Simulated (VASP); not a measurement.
# EuTiO3: how numerical settings change the zone-centre modes, part 3 of 3

Aim: test the modes of EuTiO3 against the numerical settings. The starting structure is a measured crystal structure from the Crystallography Open Database.

VASP 6.6.1.

Results so far: reference T1u (3) 609.3 cm⁻¹; a 3×3×3 mesh T1u (3) 597.9 cm⁻¹.

### 4. Modes with a cutoff of 400 eV

Level of this step: LDA, DFT+U (Eu f 6 eV, Ti d 4 eV), spin-polarised from a ferromagnetic start; plane waves and PAW (Eu, Ti_sv, O) (VASP).

Against step 2 the input has ENCUT = 400.

Input file INCAR:

```
SYSTEM = EuTiO3
PREC = Accurate
ENCUT = 400
EDIFF = 1E-08
NELM = 150
ISMEAR = 0
SIGMA = 0.03
LREAL = .FALSE.
ALGO = Normal
GGA = CA
NBANDS = 32
ISPIN = 2
MAGMOM = 7 1 0 0 0
LDAU = .TRUE.
LDAUTYPE = 2
LDAUL = 3 2 -1
LDAUU = 6 4 0
LDAUJ = 0 0 0
LDAUPRINT = 1
LASPH = .TRUE.
LMAXMIX = 6
AMIX = 0.2
BMIX = 1E-04
AMIX_MAG = 0.8
BMIX_MAG = 1E-04
LORBIT = 11
LWAVE = .FALSE.
LCHARG = .FALSE.
KPAR = 4
IBRION = 6
NFREE = 2
POTIM = 0.015
NSW = 1
ISIF = 2
```

Input file POSCAR:

```
EuTiO3
1.0
    3.8832902841      0.0000000000      0.0000000000
    0.0000000000      3.8832902841      0.0000000000
    0.0000000000      0.0000000000      3.8832902841
Eu Ti O
1 1 3
Direct
    0.0000000000      0.0000000000      0.0000000000
    0.5000000000      0.5000000000      0.5000000000
    0.5000000000      0.0000000000      0.5000000000
    0.0000000000      0.5000000000      0.5000000000
    0.5000000000      0.5000000000      0.0000000000
```

Input file KPOINTS:

```
Automatic mesh
0
Gamma
6 6 6
0 0 0
```

Potentials, in the order of the species: Eu, Ti_sv and O (PBE family, release 64).

Command:

```
$ mpirun -np 4 vasp_std
```

Log:

```text
[banner, memory and clock lines left out]
running    4 mpi-ranks, on    1 nodes
[...]
[... a notice as in an earlier step ...]

 LDA part: xc-table for (Slater(with rela. corr.)+CA(PZ))
 , standard interpolation
 POSCAR, INCAR and KPOINTS ok, starting setup
[...]
entering main loop
       N       E                     dE             d eps       ncg     rms          rms(c)
DAV:   1     0.402262092263E+03    0.40226E+03   -0.18190E+04  3808   0.438E+03
DAV:   2     0.891177350713E+01   -0.39335E+03   -0.34128E+03  3680   0.665E+02
DAV:   3    -0.482302390563E+02   -0.57142E+02   -0.56638E+02  4256   0.183E+02
DAV:   4    -0.533333509970E+02   -0.51031E+01   -0.50932E+01  4880   0.404E+01
[...]
DAV:  24    -0.500643001000E+02   -0.13078E-06   -0.62460E-07  3912   0.656E-03    0.592E-03
DAV:  25    -0.500643000987E+02    0.13515E-08   -0.10163E-07  3816   0.370E-03    0.192E-03
DAV:  26    -0.500643000959E+02    0.27985E-08   -0.18041E-08  2608   0.145E-03
   1 F= -.50064300E+02 E0= -.50064300E+02  d E =-.906188E-19  mag=     7.0000
[... from here on, the cycles between the ionic steps are left out ...]
   2 F= -.50063988E+02 E0= -.50063988E+02  d E =-.952597E-19  mag=     7.0000
   3 F= -.50063988E+02 E0= -.50063988E+02  d E =-.221611E-18  mag=     7.0000
   4 F= -.50063149E+02 E0= -.50063149E+02  d E =-.638384E-17  mag=     7.0000
   5 F= -.50063149E+02 E0= -.50063149E+02  d E =-.622288E-16  mag=     7.0000
   6 F= -.50063889E+02 E0= -.50063889E+02  d E =-.870022E-16  mag=     7.0000
   7 F= -.50063889E+02 E0= -.50063889E+02  d E =-.870592E-16  mag=     7.0000
   8 F= -.50062264E+02 E0= -.50062264E+02  d E =-.672056E-16  mag=     7.0000
   9 F= -.50062264E+02 E0= -.50062264E+02  d E =-.673591E-16  mag=     7.0000
 Finite differences progress:
  Degree of freedom:   4/  4
  Displacement:        2/  2
  Total:               8/  8
```

It took 8.7 min on 4 MPI ranks of AMD EPYC 7R43, shared host; peak memory 1.3 GiB.

From OUTCAR (step 4):

```text
  Total       -2.2238375     -2.2074213     -2.2238375      0.0000000      0.0000000     -0.0000000
  in kB      -60.8434837    -60.3943399    -60.8434837      0.0000000      0.0000000     -0.0000000
  external PRESSURE =     -60.6937691 kB  Pullay stress =       0.0000000 kB

 POSITION                                       TOTAL-FORCE (eV/Angst)
 -----------------------------------------------------------------------------------
      0.00000      0.00000      0.00000         0.000000     -0.014833     -0.000000
      1.94165      1.94165      1.94165        -0.000000     -0.102772     -0.000000
      1.94165     -0.01500      1.94165         0.000000      0.271538      0.000000
      0.00000      1.94165      1.94165         0.000000     -0.076966     -0.000000
      1.94165      1.94165      0.00000         0.000000     -0.076966     -0.000000
 -----------------------------------------------------------------------------------
    total drift:                                0.000000      0.000262     -0.000000

  FREE ENERGIE OF THE ION-ELECTRON SYSTEM (eV)
  ---------------------------------------------------
  free  energy   TOTEN  =       -50.0622640380 eV

  energy  without entropy=      -50.0622640380  energy(sigma->0) =      -50.06226404

 magnetization (x)
# of ion       s       p       d       f       tot
--------------------------------------------------
    1       -0.012  -0.093   0.032   6.800   6.727
    2        0.000   0.001   0.047   0.000   0.048
    3       -0.001  -0.017   0.000   0.000  -0.018
    4       -0.001  -0.017   0.000   0.000  -0.018
    5       -0.001  -0.017   0.000   0.000  -0.018
--------------------------------------------------
tot         -0.013  -0.144   0.079   6.800   6.722

[... 1 part as in an earlier step ...]

[... 2 further parts left out ...]
[key lines of the parts left out:]
E-fermi :   5.8339
```

With a cutoff of 400 eV the modes are T1u (3) 610.8, T1u (2) 258.4, T2u 217.3, T1u (1) 88.3 cm⁻¹; the largest shift is -4.4 cm⁻¹, in T1u (1), from the reference.

### 5. Modes with an 8×8×8 mesh

Against step 2 the input has an 8×8×8 mesh.

Changes to INCAR since step 4:

```diff
@@ -2,3 +2,3 @@
 PREC = Accurate
-ENCUT = 400
+ENCUT = 520
 EDIFF = 1E-08
```

POSCAR is that of step 4.

Input file KPOINTS:

```
Automatic mesh
0
Gamma
8 8 8
0 0 0
```

Command:

```
$ mpirun -np 4 vasp_std
```

Log:

```text
[... set-up lines as in an earlier step ...]
 entering main loop
       N       E                     dE             d eps       ncg     rms          rms(c)
DAV:   1     0.465402976064E+03    0.46540E+03   -0.21188E+04  6616   0.599E+03
DAV:   2     0.237756336359E+02   -0.44163E+03   -0.38594E+03  6536   0.816E+02
DAV:   3    -0.471175368945E+02   -0.70893E+02   -0.69779E+02  7560   0.219E+02
DAV:   4    -0.532920247772E+02   -0.61745E+01   -0.61598E+01  8648   0.491E+01
[...]
DAV:  24    -0.500644267273E+02    0.78217E-10   -0.80322E-07  6608   0.103E-02    0.104E-02
DAV:  25    -0.500644266335E+02    0.93789E-07   -0.43990E-07  7840   0.108E-02    0.571E-03
DAV:  26    -0.500644266330E+02    0.49022E-09   -0.59930E-08  5456   0.145E-03
   1 F= -.50064427E+02 E0= -.50064427E+02  d E =-.797593E-19  mag=     7.0000
[... from here on, the cycles between the ionic steps are left out ...]
   2 F= -.50064104E+02 E0= -.50064104E+02  d E =-.818128E-19  mag=     7.0000
   3 F= -.50064104E+02 E0= -.50064104E+02  d E =-.815549E-19  mag=     7.0000
   4 F= -.50063254E+02 E0= -.50063254E+02  d E =-.580902E-19  mag=     7.0000
   5 F= -.50063254E+02 E0= -.50063254E+02  d E =-.804538E-19  mag=     7.0000
   6 F= -.50064020E+02 E0= -.50064020E+02  d E =-.843055E-17  mag=     7.0000
   7 F= -.50064020E+02 E0= -.50064020E+02  d E =-.853405E-17  mag=     7.0000
   8 F= -.50062393E+02 E0= -.50062393E+02  d E =-.659924E-17  mag=     7.0000
   9 F= -.50062393E+02 E0= -.50062393E+02  d E =-.662447E-17  mag=     7.0000
 Finite differences progress:
  Degree of freedom:   4/  4
  Displacement:        2/  2
  Total:               8/  8
```

It took 17 min on 4 MPI ranks; peak memory 2.6 GiB.

Parts of OUTCAR (step 5):

```text
  Total       -0.0130035      0.0033896     -0.0130035      0.0000000      0.0000000      0.0000000
  in kB       -0.3557709      0.0927382     -0.3557709      0.0000000      0.0000000      0.0000000
  external PRESSURE =      -0.2062679 kB  Pullay stress =       0.0000000 kB

 POSITION                                       TOTAL-FORCE (eV/Angst)
 -----------------------------------------------------------------------------------
      0.00000      0.00000      0.00000         0.000000     -0.014845     -0.000000
      1.94165      1.94165      1.94165         0.000000     -0.105781     -0.000000
      1.94165     -0.01500      1.94165        -0.000000      0.271244      0.000000
      0.00000      1.94165      1.94165         0.000000     -0.075309     -0.000000
      1.94165      1.94165      0.00000         0.000000     -0.075309     -0.000000
 -----------------------------------------------------------------------------------
    total drift:                                0.000000      0.000322     -0.000000

  FREE ENERGIE OF THE ION-ELECTRON SYSTEM (eV)
  ---------------------------------------------------
  free  energy   TOTEN  =       -50.0623931110 eV

  energy  without entropy=      -50.0623931110  energy(sigma->0) =      -50.06239311

 magnetization (x)
# of ion       s       p       d       f       tot
--------------------------------------------------
    1       -0.012  -0.094   0.032   6.797   6.723
    2        0.000   0.001   0.047   0.000   0.048
    3       -0.001  -0.017   0.000   0.000  -0.018
    4       -0.001  -0.017   0.000   0.000  -0.018
    5       -0.001  -0.017   0.000   0.000  -0.018
--------------------------------------------------
tot         -0.013  -0.144   0.079   6.797   6.719

[... 1 part as in an earlier step ...]

[... 2 further parts left out ...]
[key lines of the parts left out:]
E-fermi :   5.8385
```

With an 8×8×8 mesh the modes are T1u (3) 609.6, T1u (2) 259.8, T2u 215.7, T1u (1) 93.3 cm⁻¹; the largest shift is +1.2 cm⁻¹, in T1u (2), from the reference.

### 6. Comparison

```
               run  T1u (3)  T1u (2)    T2u  T1u (1)  core minutes
         reference    609.3    258.6  214.9     92.7          28.8
      a 3×3×3 mesh    597.9    190.4  163.2     19.0          9.07
a cutoff of 400 eV    610.8    258.4  217.3     88.3          34.7
     an 8×8×8 mesh    609.6    259.8  215.7     93.3          66.7
```

Modes are in cm⁻¹, degenerate ones as one, matched between runs by symmetry and order. A number in brackets counts the listed modes of one symmetry from the lowest. The symmetry labels come from an automatic analysis and can be wrong where levels nearly coincide. Core minutes are wall time times ranks of the run shown, on a shared host.

### 7. Results

| Item | Value |
| --- | --- |
| T1u (3), reference | 609.3 cm⁻¹ |
| T1u (1), reference | 92.7 cm⁻¹ |
| T1u (3), a 3×3×3 mesh | 597.9 cm⁻¹ |
| T1u (1), a 3×3×3 mesh | 19.0 cm⁻¹ |
| T1u (3), a cutoff of 400 eV | 610.8 cm⁻¹ |
| T1u (1), a cutoff of 400 eV | 88.3 cm⁻¹ |
| T1u (3), an 8×8×8 mesh | 609.6 cm⁻¹ |
| T1u (1), an 8×8×8 mesh | 93.3 cm⁻¹ |

The largest change comes with a 3×3×3 mesh: -73.7 cm⁻¹ in T1u (1). On finer settings the modes change by up to +1.2 cm⁻¹ in T1u (2) with an 8×8×8 mesh. Other changes move the modes by more: -73.7 cm⁻¹ in T1u (1) with a 3×3×3 mesh and -4.4 cm⁻¹ in T1u (1) with a cutoff of 400 eV. The frequencies are harmonic, and the splitting of polar modes by their long-range field is left out. Further runs on this material are not shown.

[Lines on the potential files, build, host, timing and source positions are cut from VASP's logs without a mark.]

[Logs are printed without paths, hosts, clocks, repeated set-up lines and the standing remarks that a program may print on its own settings, such as how far it seeks lower states.]

[Hosts, paths, dates, database ids (printed as entryN), source tags and the programs' standing remarks are cut or masked in the printed files.]
